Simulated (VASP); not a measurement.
# Ti3Cl in VASP: notebook

Runs on Ti3Cl. Level: PBE. Tasks: single point.

All numbers are computed with VASP 6.6.1; they aren't measurements. Logs are shortened: lines on timing, memory, paths and dates and some standing lists are left out, and cuts for length are marked.

## 1. The cell of the first run

The cell holds a slab with vacuum, 4 atoms: a = 2.908 Å, b = 2.908 Å, c = 19.306 Å, α = 90.00°, β = 90.00°, γ = 90.00°.

## 2. Single point, PBE

INCAR

```
SYSTEM = Ti3Cl
ALGO     = Normal         ! electronic algorithm
DIPOL    = 0.5 0.5 0.350
EDIFF    = 1E-6           ! SCF threshold, eV
ENCUT    = 400            ! plane-wave cutoff, eV
GGA      = PE             ! functional
GGA_COMPAT= .FALSE.      
IDIPOL   = 3            
ISIF     = 2              ! what is computed and relaxed
ISMEAR   = 0              ! smearing method
LASPH    = .TRUE.         ! aspherical terms in the spheres
LCHARG   = .FALSE.        ! write CHGCAR
LDIPOL   = .TRUE.       
LREAL    = .FALSE.        ! projectors in reciprocal space
LWAVE    = .FALSE.        ! write WAVECAR
NBANDS   = 30             ! bands
NELM     = 120            ! most SCF steps
NELMDL   = -8           
PREC     = Accurate       ! precision mode
SIGMA    = 0.1            ! smearing width, eV
```

KPOINTS

```
k-points
0
G
  9 9 1
  0 0 0
```

POSCAR

```
Ti3Cl
1.0
    2.9075446952      0.0000000000      0.0000000000
    0.0000000000      2.9075446952      0.0000000000
    0.0000000000      0.0000000000     19.3059824261
Ti Cl
3 1
Direct
    0.5000000000      0.5000000000      0.2071896634
    0.0000000000      0.0000000000      0.3057583540
    0.5000000000      0.5000000000      0.4043297178
    1.0000000000      1.0000000000      0.4840685745
```

Potentials or basis: VASP PAW PBE potentials, release 64 (Ti_sv, Cl).

On the command line:

```console
cat potpaw_PBE.64/Ti_sv/POTCAR potpaw_PBE.64/Cl/POTCAR > POTCAR
mpirun -np 1 vasp_std > vasp.out
```

OUTCAR:

```text
SYSTEM = Ti3Cl
   EDIFF = 1E-6
   ENCUT = 400
   GGA = PE
   ISIF = 2
   ISMEAR = 0
   LASPH = .TRUE.
   LREAL = .FALSE.
   NELM = 120
   NELMDL = -8
   PREC = Accurate

 ion  position               nearest neighbor table
   1  0.500  0.500  0.207-   2 2.80   2 2.80   2 2.80   2 2.80
   2  0.000  0.000  0.306-   1 2.80   1 2.80   1 2.80   1 2.80   3 2.80   3 2.80   3 2.80   3 2.80

   3  0.500  0.500  0.404-   4 2.57   4 2.57   4 2.57   4 2.57   2 2.80   2 2.80   2 2.80   2 2.80

   4  0.000  0.000  0.484-   3 2.57   3 2.57   3 2.57   3 2.57

  LATTYP: Found a simple tetragonal cell.
 ALAT       =     2.9075446952
 C/A-ratio  =     6.6399606713

  Lattice vectors:

 A1 = (   2.9075446952,   0.0000000000,   0.0000000000)
 A2 = (   0.0000000000,   2.9075446952,   0.0000000000)
 A3 = (   0.0000000000,   0.0000000000,  19.3059824261)

Analysis of symmetry for initial positions (statically):
=====================================================================
 Subroutine PRICEL returns:
 Original cell was already a primitive cell.

 Routine SETGRP: Setting up the symmetry group for a
 simple tetragonal supercell.

 Subroutine GETGRP returns: Found  8 space group operations
 (whereof  8 operations were pure point group operations)
 out of a pool of 16 trial point group operations.

The static configuration has the point symmetry C_4v.

Analysis of symmetry for dynamics (positions and initial velocities):
=====================================================================
 Subroutine PRICEL returns:
 Original cell was already a primitive cell.

 Routine SETGRP: Setting up the symmetry group for a
 simple tetragonal supercell.

 Subroutine GETGRP returns: Found  8 space group operations
 (whereof  8 operations were pure point group operations)
 out of a pool of 16 trial point group operations.

The dynamic configuration has the point symmetry C_4v.

 Subroutine INISYM returns: Found  8 space group operations
 (whereof  8 operations are pure point group operations),
 and found     1 'primitive' translations

----------------------------------------------------------------------------------------

                                     Primitive cell

  volume of cell :     163.2092

  direct lattice vectors                    reciprocal lattice vectors
     2.907544695  0.000000000  0.000000000     0.343932804  0.000000000  0.000000000
     0.000000000  2.907544695  0.000000000     0.000000000  0.343932804  0.000000000
     0.000000000  0.000000000 19.305982426     0.000000000  0.000000000  0.051797416

  length of vectors
     2.907544695  2.907544695 19.305982426     0.343932804  0.343932804  0.051797416

  position of ions in fractional coordinates (direct lattice)
     0.500000000  0.500000000  0.207189663
     0.000000000  0.000000000  0.305758354
     0.500000000  0.500000000  0.404329718
     0.000000000  0.000000000  0.484068575

  ion indices of the primitive-cell ions
   primitive index   ion index
                 1           1
                 2           2
                 3           3
                 4           4

----------------------------------------------------------------------------------------

 KPOINTS: k-points

Automatic generation of k-mesh.
 Grid dimensions read from file:
 generate k-points for:    9    9    1

 Generating k-lattice:

  Cartesian coordinates                     Fractional coordinates (reciprocal lattice)
     0.038214756  0.000000000  0.000000000     0.111111111  0.000000000  0.000000000
     0.000000000  0.038214756  0.000000000     0.000000000  0.111111111  0.000000000
     0.000000000  0.000000000  0.051797416     0.000000000  0.000000000  1.000000000

  Length of vectors
     0.038214756  0.038214756  0.051797416

  Shift w.r.t. Gamma in fractional coordinates (k-lattice)
     0.000000000  0.000000000  0.000000000

 Subroutine IBZKPT returns following result:
 ===========================================

 Found     15 irreducible k-points:

 Following reciprocal coordinates:
            Coordinates               Weight
  0.000000  0.000000  0.000000      1.000000
  0.111111  0.000000  0.000000      4.000000
  0.222222  0.000000  0.000000      4.000000
  0.333333  0.000000  0.000000      4.000000
  0.444444  0.000000  0.000000      4.000000
  0.111111  0.111111  0.000000      4.000000
  0.222222  0.111111  0.000000      8.000000
  0.333333  0.111111  0.000000      8.000000
  0.444444  0.111111  0.000000      8.000000
  0.222222  0.222222  0.000000      4.000000
  0.333333  0.222222  0.000000      8.000000
  0.444444  0.222222  0.000000      8.000000
  0.333333  0.333333  0.000000      4.000000
  0.444444  0.333333  0.000000      8.000000
  0.444444  0.444444  0.000000      4.000000
   k-points           NKPTS =     15   k-points in BZ     NKDIM =     15   number of bands    NBANDS=     30
   number of dos      NEDOS =    301   number of ions     NIONS =      4
   total plane-waves  NPLWV =  50400
   dimension x,y,z NGX =    20 NGY =   20 NGZ =  126
   dimension x,y,z NGXF=    40 NGYF=   40 NGZF=  252
   ions per type =               3   1
   NGX,Y,Z   is equivalent  to a cutoff of  11.44, 11.44, 10.85 a.u.
   NGXF,Y,Z  is equivalent  to a cutoff of  22.87, 22.87, 21.70 a.u.
 SYSTEM =  Ti3Cl
   PREC   = accura    normal or accurate (medium, high low for compatibility)
   ISTART =      0    job   : 0-new  1-cont  2-samecut
   ICHARG =      2    charge: 1-file 2-atom 10-const
   ISPIN  =      1    spin polarized calculation?
   LNONCOLLINEAR =      F non collinear calculations
   LSORBIT =      F    spin-orbit coupling
   LASPH  =      T    aspherical Exc in radial PAW
   ENCUT  =  400.0 eV  29.40 Ry    5.42 a.u.   4.74  4.74 31.48*2*pi/ulx,y,z
   NELM   =    120;   NELMIN=  2; NELMDL= -8     # of ELM steps
   EDIFF  = 0.1E-05   stopping-criterion for ELM
   LREAL  =      F    real-space projection
   EDIFFG = 0.1E-04   stopping-criterion for IOM
   NSW    =      0    number of steps for IOM
   IBRION =     -1    ionic relax: 0-MD 1-quasi-New 2-CG
   NFREE  =      0    steps in history (QN), initial steepest desc. (CG)
   ISIF   =      2    stress and relaxation
   ISYM   =      2    0-nonsym 1-usesym 2-fastsym
   POTIM  = 0.5000    time-step for ionic-motion
   TEBEG  =    0.0;   TEEND  =   0.0 temperature during run
   PSTRESS=    0.0 pullay stress
   NELECT =      43.0000    total number of electrons
   NUPDOWN=      -1.0000    fix difference up-down
   EMIN   =  10.00;   EMAX   =-10.00  energy-range for DOS
   EFERMI =   0.00;   METHOD = LEGACY
   ISMEAR =     0;   SIGMA  =   0.10  broadening in eV -4-tet -1-fermi 0-gaus
   EFERMI_NEDOS =   21; number of points for ismear=-14 and -15
   IALGO  =     38    algorithm
   IMIX   =      4    mixing-type and parameters
     AMIX     =   0.40;   BMIX     =  1.00
     AMIX_MAG =   1.60;   BMIX_MAG =  1.00
  volume/ion in A,a.u.               =      40.80       275.35
  Fermi-wavevector in a.u.,A,eV,Ry     =   1.049501  1.983269 14.986161  1.101452
  Thomas-Fermi vector in A             =   2.184466
   LORBIT       =      0    0 simple, 1 ext, 2 COOP (PROOUT), +10 PAW based schemes
   GGA     = PE    functional components
   LHFCALC =     F    Hartree Fock is set to
   AEXX    =    0.0000 exact exchange contribution
   IVDW    =     0    specifies the selected vdW correction
   LEPSILON=     F    determine dielectric tensor
   LRPA    =     F    only Hartree local field effects (RPA)
 non-spin polarized calculation
 Gauss-broadening in eV      SIGMA  =   0.10
  energy-cutoff  :      400.00
  volume of cell :      163.21
 maximum number of plane-waves:      2987
 NGX is ok and might be reduce to    20
   NGX =  9   NGY =  9   NGZ = 63

 dipolmoment           0.000000      0.000000     -0.001181 electrons x Angstroem

 number of electron      43.0000022 magnetization

 dipolmoment           0.000000      0.000000      0.013549 electrons x Angstroem

 Free energy of the ion-electron system (eV)
  ---------------------------------------------------
  ext. energy  EPLUGINS =         0.00000000
  ---------------------------------------------------
  free energy    TOTEN  =       -25.99007665 eV

  energy without entropy =      -25.95264911  energy(sigma->0) =      -25.97136288

 E-fermi :   1.2875     XC(G=0):  -5.4346

 val. band max:        1.2827257003   @ k =   0.4444   0.4444   0.0000
 cond. band min:       1.3091473897   @ k =   0.4444   0.3333   0.0000
 fundamental gap:      0.0264216893
 Fermi energy:         1.2874925976

 k-point     1 :       0.0000    0.0000    0.0000
  band No.  band energies     occupation
      1     -55.7630      2.00000
      2     -55.4877      2.00000
      3     -55.1565      2.00000
      4     -32.0902      2.00000
      5     -31.8965      2.00000
      6     -31.8913      2.00000
[... 22 lines left out ...]
     29       3.4688      0.00000
     30       3.8201      0.00000

 k-point     2 :       0.1111    0.0000    0.0000
  band No.  band energies     occupation
      1     -55.7571      2.00000
      2     -55.4816      2.00000
      3     -55.1536      2.00000
      4     -32.0803      2.00000
      5     -31.9547      2.00000
      6     -31.8857      2.00000
[... 22 lines left out ...]
     29       3.4303      0.00000
     30       3.7703      0.00000

 k-point     3 :       0.2222    0.0000    0.0000
  band No.  band energies     occupation
      1     -55.7422      2.00000
      2     -55.4662      2.00000
      3     -55.1464      2.00000
      4     -32.0831      2.00000
      5     -32.0553      2.00000
      6     -31.8887      2.00000
[... 385 lines left out ...]
     29       4.2885      0.00000
     30       4.6345      0.00000

 k-point    15 :       0.4444    0.4444    0.0000
  band No.  band energies     occupation
      1     -55.6735      2.00000
      2     -55.3977      2.00000
      3     -55.0949      2.00000
      4     -32.2289      2.00000
      5     -32.2272      2.00000
      6     -31.9321      2.00000
[... 22 lines left out ...]
     29       4.6329      0.00000
     30       4.8501      0.00000

------------------------ aborting loop because EDIFF is reached ----------------------------------------

 vacuum level on the upper side and lower side of the slab       (xc-potential included)        -0.024        -0.357

  FORCE on cell =-STRESS in cart. coord.  units (eV):
  Direction    XX          YY          ZZ          XY          YZ          ZX
  --------------------------------------------------------------------------------------
  -------------------------------------------------------------------------------------
  Total        2.8492092      2.8492092      1.1587604      0.0000000     -0.0000000      0.0000000
  in kB       27.9698545     27.9698545     11.3752125      0.0000000     -0.0000000      0.0000000
  external PRESSURE =      22.4383072 kB  Pullay stress =       0.0000000 kB

 VOLUME and BASIS-vectors are now :
 -----------------------------------------------------------------------------
  energy-cutoff  :      400.00
  volume of cell :      163.21
      direct lattice vectors                 reciprocal lattice vectors
     2.907544695  0.000000000  0.000000000     0.343932804  0.000000000  0.000000000
     0.000000000  2.907544695  0.000000000     0.000000000  0.343932804  0.000000000
     0.000000000  0.000000000 19.305982426     0.000000000  0.000000000  0.051797416

 POSITION                                       TOTAL-FORCE (eV/Angst)
 -----------------------------------------------------------------------------------
      1.45377      1.45377      4.00000         0.000000      0.000000      0.200249
      0.00000      0.00000      5.90297        -0.000000      0.000000     -1.169050
      1.45377      1.45377      7.80598        -0.000000      0.000000      0.973245
      0.00000      0.00000      9.34542        -0.000000     -0.000000     -0.004444
 -----------------------------------------------------------------------------------
    total drift:                               -0.000000      0.000000      0.000768

  FREE ENERGIE OF THE ION-ELECTRON SYSTEM (eV)
  ---------------------------------------------------
  free  energy   TOTEN  =       -25.9900766525 eV

  energy  without entropy=      -25.9526491098  energy(sigma->0) =      -25.97136288

 vacuum level on the upper side and lower side of the slab         5.069         4.723
```

It took 76 s on 1 thread of Intel Xeon 8481C, shared host; peak memory 0.23 GiB.

What came out:

| Item | Value |
| --- | --- |
| Free energy | -25.9901 eV |
| Largest force | 1.169 eV/Å |
| Band gap on the k mesh | zero (an odd number of electrons rules out a gap without spin polarisation) |

Forces on the atoms (eV/Å):
```
Ti   0.000  0.000  0.200
Ti   0.000  0.000 -1.169
Ti   0.000  0.000  0.973
Cl   0.000  0.000 -0.004
```

Levels at points of the mesh, in eV from the Fermi level:
```csv
k point,band 20,band 21,band 22,band 23,band 24,band 25
"(0.00, 0.00, 0.00)",-1.28,-0.95,-0.01,0.59,1.09,1.09
```

## 3. Single point, PBE

INCAR

```
PREC = Accurate
ENCUT = 400
EDIFF = 1E-6
ISMEAR = 0
SIGMA = 0.1
LREAL = F
LASPH = T
NELM = 120
ALGO = Normal
ISIF = 2
LWAVE = F
LCHARG = F
LDIPOL = T
IDIPOL = 3
DIPOL = 0.5 0.5 0.359
GGA = PE
NBANDS = 30
GGA_COMPAT = F
NELMDL = -8
```

KPOINTS

```
Automatic mesh
0
Gamma
  9 9 1
```

POSCAR, as its differences from that of step 2:

```diff
@@ -11,2 +11,2 @@
     0.5000000000      0.5000000000      0.4043297178
-    1.0000000000      1.0000000000      0.4840685745
+    0.5000000000      0.5000000000      0.5168291282
```

Potentials or basis: VASP PAW PBE potentials, release 64 (Ti_sv, Cl).

On the command line:

```console
cat potpaw_PBE.64/Ti_sv/POTCAR potpaw_PBE.64/Cl/POTCAR > POTCAR
mpirun -np 1 vasp_std > vasp.out
```

Wall time 80 s (1 thread of Intel Xeon 8481C, shared host); peak memory 0.23 GiB.

It converged, with:

```yaml
Free_energy: -25.2692 eV
Largest_force: 0.526 eV/Å
Band_gap_on_the_k_mesh: zero (an odd number of electrons rules out a gap without spin polarisation)
```

Forces on the atoms (eV/Å):
```
Ti   0.000  0.000 -0.033
Ti   0.000  0.000 -0.509
Ti   0.000  0.000  0.526
Cl   0.000  0.000  0.016
```

Levels at points of the mesh, in eV from the Fermi level:
```
           k point  band 18  band 19  band 20  band 21  band 22  band 23  band 24  band 25
(0.00, 0.00, 0.00)    -1.56    -0.82    -0.82    -0.57    -0.02     0.82     1.23     1.23
```

The gap in the log of VASP goes by the Fermi energy; the results here count the filled bands.